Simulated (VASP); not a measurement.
# LuAs (Fm-3m) in VASP: single point with r2SCAN

Aim: the single point of LuAs with r2SCAN.

Program: VASP 6.6.1. These are calculated values, not measurements. Logs are shortened: lines on timing, memory, paths and dates and some standing lists are left out, and cuts for length are marked.

### 1 The cell of the first run

It takes space group Fm-3m (No. 225, cubic). The conventional cell has a = 5.676 Å, b = 5.676 Å, c = 5.676 Å, α = 90.00°, β = 90.00°, γ = 90.00°. Lu (site symmetry m-3m) has 6 As at 2.84 Å as nearest neighbours. Around As (site symmetry m-3m) lie 6 Lu at 2.84 Å.

The cell is a database's computed one.

### 2 Single point, r2SCAN (cell and atoms relaxed by PAW)

The input, POSCAR:

```
LuAs
1.0
    0.0000000000      2.8381907470      2.8381907470
    2.8381907470      0.0000000000      2.8381907470
    2.8381907470      2.8381907470      0.0000000000
Lu As
1 1
Direct
    0.5000000000      0.5000000000      0.5000000000
    0.0000000000      0.0000000000      0.0000000000
```

The input, INCAR.step1:

```
SYSTEM = LuAs
ALGO     = Normal         ! electronic algorithm
EDIFF    = 1E-4           ! SCF threshold, eV
ENCUT    = 520            ! plane-wave cutoff, eV
GGA      = PE             ! functional
ISMEAR   = -1             ! smearing method
LASPH    = .True.         ! aspherical terms in the spheres
LCHARG   = .False.        ! write CHGCAR
LREAL    = .False.        ! projectors in reciprocal space
LWAVE    = .True.         ! write WAVECAR
NBANDS   = 22             ! bands
NELM     = 100            ! most SCF steps
PREC     = Accurate       ! precision mode
SIGMA    = 0.05           ! smearing width, eV
```

The input, INCAR.step2:

```
SYSTEM = LuAs
ALGO     = Normal         ! electronic algorithm
EDIFF    = 1E-6           ! SCF threshold, eV
ENCUT    = 520            ! plane-wave cutoff, eV
ISIF     = 2              ! what is computed and relaxed
ISMEAR   = -1             ! smearing method
ISTART   = 1            
LASPH    = .True.         ! aspherical terms in the spheres
LCHARG   = .True.         ! write CHGCAR
LELF     = .True.         ! ELF
LMIXTAU  = .True.       
LREAL    = .False.        ! projectors in reciprocal space
LVHAR    = .True.       
LWAVE    = .False.        ! write WAVECAR
METAGGA  = R2SCAN         ! meta-GGA
NBANDS   = 22             ! bands
NELM     = 100            ! most SCF steps
PREC     = Accurate       ! precision mode
SIGMA    = 0.05           ! smearing width, eV
```

The input, KPOINTS:

```
k-points
0
Gamma
  12 12 12
  0 0 0
```

Potentials or basis: VASP PAW PBE potentials, release 64 (Lu, As).

Command:

```console
cat potpaw_PBE.64/Lu/POTCAR potpaw_PBE.64/As/POTCAR > POTCAR
cp INCAR.step1 INCAR
mpirun -np 1 vasp_std > vasp.out
cp INCAR.step2 INCAR
mpirun -np 1 vasp_std > vasp.out
```

OUTCAR:

```text
SYSTEM = LuAs
   EDIFF = 1E-6
   ENCUT = 520
   ISIF = 2
   ISMEAR = -1
   ISTART = 1
   LASPH = .True.
   LREAL = .False.
   METAGGA = R2SCAN
   NELM = 100
   PREC = Accurate

 ion  position               nearest neighbor table
   1  0.500  0.500  0.500-   2 2.84   2 2.84   2 2.84   2 2.84   2 2.84   2 2.84
   2  0.000  0.000  0.000-   1 2.84   1 2.84   1 2.84   1 2.84   1 2.84   1 2.84

  LATTYP: Found a face centered cubic cell.
 ALAT       =     5.6763814940

  Lattice vectors:

 A1 = (   0.0000000000,   2.8381907470,   2.8381907470)
 A2 = (   2.8381907470,   0.0000000000,   2.8381907470)
 A3 = (   2.8381907470,   2.8381907470,   0.0000000000)

Analysis of symmetry for initial positions (statically):
=====================================================================
 Subroutine PRICEL returns:
 Original cell was already a primitive cell.

 Routine SETGRP: Setting up the symmetry group for a
 face centered cubic supercell.

 Subroutine GETGRP returns: Found 48 space group operations
 (whereof 48 operations were pure point group operations)
 out of a pool of 48 trial point group operations.

The static configuration has the point symmetry O_h .

Analysis of symmetry for dynamics (positions and initial velocities):
=====================================================================
 Subroutine PRICEL returns:
 Original cell was already a primitive cell.

 Routine SETGRP: Setting up the symmetry group for a
 face centered cubic supercell.

 Subroutine GETGRP returns: Found 48 space group operations
 (whereof 48 operations were pure point group operations)
 out of a pool of 48 trial point group operations.

The dynamic configuration has the point symmetry O_h .

 Subroutine INISYM returns: Found 48 space group operations
 (whereof 48 operations are pure point group operations),
 and found     1 'primitive' translations

----------------------------------------------------------------------------------------

                                     Primitive cell

  volume of cell :      45.7251

  direct lattice vectors                    reciprocal lattice vectors
     0.000000000  2.838190747  2.838190747    -0.176168568  0.176168568  0.176168568
[... 80 lines left out ...]
   ISPIN  =      1    spin polarized calculation?
   LNONCOLLINEAR =      F non collinear calculations
   LSORBIT =      F    spin-orbit coupling
   LASPH  =      T    aspherical Exc in radial PAW
   ENCUT  =  520.0 eV  38.22 Ry    6.18 a.u.   7.46  7.46  7.46*2*pi/ulx,y,z
   NELM   =    100;   NELMIN=  2; NELMDL=  0     # of ELM steps
   EDIFF  = 0.1E-05   stopping-criterion for ELM
   LREAL  =      F    real-space projection
   EDIFFG = 0.1E-04   stopping-criterion for IOM
   NSW    =      0    number of steps for IOM
   IBRION =     -1    ionic relax: 0-MD 1-quasi-New 2-CG
   NFREE  =      0    steps in history (QN), initial steepest desc. (CG)
   ISIF   =      2    stress and relaxation
   ISYM   =      2    0-nonsym 1-usesym 2-fastsym
   POTIM  = 0.5000    time-step for ionic-motion
   TEBEG  =    0.0;   TEEND  =   0.0 temperature during run
   PSTRESS=    0.0 pullay stress
   NELECT =      30.0000    total number of electrons
   NUPDOWN=      -1.0000    fix difference up-down
   EMIN   =  10.00;   EMAX   =-10.00  energy-range for DOS
   EFERMI =   0.00;   METHOD = LEGACY
   ISMEAR =    -1;   SIGMA  =   0.05  broadening in eV -4-tet -1-fermi 0-gaus
   EFERMI_NEDOS =   21; number of points for ismear=-14 and -15
   IALGO  =     38    algorithm
   IMIX   =      4    mixing-type and parameters
     AMIX     =   0.40;   BMIX     =  1.00
     AMIX_MAG =   1.60;   BMIX_MAG =  1.00
  volume/ion in A,a.u.               =      22.86       154.28
  Fermi-wavevector in a.u.,A,eV,Ry     =   1.422537  2.688206 27.532919  2.023612
  Thomas-Fermi vector in A             =   2.543231
   LORBIT       =      0    0 simple, 1 ext, 2 COOP (PROOUT), +10 PAW based schemes
   METAGGA = R2SCAN    functional components
   LHFCALC =     F    Hartree Fock is set to
   AEXX    =    0.0000 exact exchange contribution
   IVDW    =     0    specifies the selected vdW correction
   LEPSILON=     F    determine dielectric tensor
   LRPA    =     F    only Hartree local field effects (RPA)
 non-spin polarized calculation
  energy-cutoff  :      520.00
  volume of cell :       45.73
 maximum number of plane-waves:      1248
 NGX is ok and might be reduce to    30
   NGX = 15   NGY = 15   NGZ = 15

 number of electron      30.0000006 magnetization

 Free energy of the ion-electron system (eV)
  ---------------------------------------------------
  ext. energy  EPLUGINS =         0.00000000
  ---------------------------------------------------
  free energy    TOTEN  =       -56.16788438 eV

  energy without entropy =      -56.16600442  energy(sigma->0) =      -56.16694440

 E-fermi :   3.7500     XC(G=0): -11.4386

 val. band max:        3.7473085082   @ k =   0.3333   0.3333   0.0000
 cond. band min:       3.7641835999   @ k =   0.0833   0.0833   0.0000
 fundamental gap:      0.0168750917
 Fermi energy:         3.7500383588

 k-point     1 :       0.0000    0.0000    0.0000
  band No.  band energies     occupation
      1     -54.1968      2.00000
      2     -24.1718      2.00000
      3     -24.1717      2.00000
      4     -24.1717      2.00000
      5      -8.4330      2.00000
      6      -1.4599      2.00000
[... 589 lines left out ...]
     21      11.1346      0.00000
     22      13.4611      0.00000

 [... further k-points ...]

------------------------ aborting loop because EDIFF is reached ----------------------------------------

  FORCE on cell =-STRESS in cart. coord.  units (eV):
  Direction    XX          YY          ZZ          XY          YZ          ZX
  --------------------------------------------------------------------------------------
  -------------------------------------------------------------------------------------
  Total        0.1356471      0.1356471      0.1356471     -0.0000000      0.0000000     -0.0000000
  in kB        4.7529855      4.7529855      4.7529855     -0.0000000      0.0000000     -0.0000000
  external PRESSURE =       4.7529855 kB  Pullay stress =       0.0000000 kB

 VOLUME and BASIS-vectors are now :
 -----------------------------------------------------------------------------
  energy-cutoff  :      520.00
  volume of cell :       45.73
      direct lattice vectors                 reciprocal lattice vectors
     0.000000000  2.838190747  2.838190747    -0.176168568  0.176168568  0.176168568
     2.838190747  0.000000000  2.838190747     0.176168568 -0.176168568  0.176168568
     2.838190747  2.838190747  0.000000000     0.176168568  0.176168568 -0.176168568

 POSITION                                       TOTAL-FORCE (eV/Angst)
 -----------------------------------------------------------------------------------
      2.83819      2.83819      2.83819        -0.000000     -0.000000     -0.000000
      0.00000      0.00000      0.00000         0.000000      0.000000      0.000000
 -----------------------------------------------------------------------------------
    total drift:                                0.000000     -0.000000      0.000000

  FREE ENERGIE OF THE ION-ELECTRON SYSTEM (eV)
  ---------------------------------------------------
  free  energy   TOTEN  =       -56.1678843798 eV

  energy  without entropy=      -56.1660044215  energy(sigma->0) =      -56.16694440
```

OUTCAR.step1:

```text
SYSTEM = LuAs
   EDIFF = 1E-4
   ENCUT = 520
   GGA = PE
   ISMEAR = -1
   LASPH = .True.
   LREAL = .False.
[... 821 lines left out ...]
      2.83819      2.83819      2.83819        -0.000000     -0.000000     -0.000000
      0.00000      0.00000      0.00000         0.000000      0.000000      0.000000
 -----------------------------------------------------------------------------------
    total drift:                                0.000000     -0.000000      0.000000

  FREE ENERGIE OF THE ION-ELECTRON SYSTEM (eV)
  ---------------------------------------------------
  free  energy   TOTEN  =       -12.0519680063 eV

  energy  without entropy=      -12.0502059954  energy(sigma->0) =      -12.05108700
```

It took 2.2 min on 1 thread of Intel Xeon 6975P-C (Granite Rapids), shared host; peak memory 0.23 GiB.

What came out:

```
Free energy            : -56.1679 eV
Pressure               : 0.5 GPa
Band gap on the k mesh : none (metal or under the smearing width)
```

Caveat: the PAW data sets were made with another functional, which shifts forces and pressure a little. Spin-orbit coupling is left out, which matters for the levels of Lu.
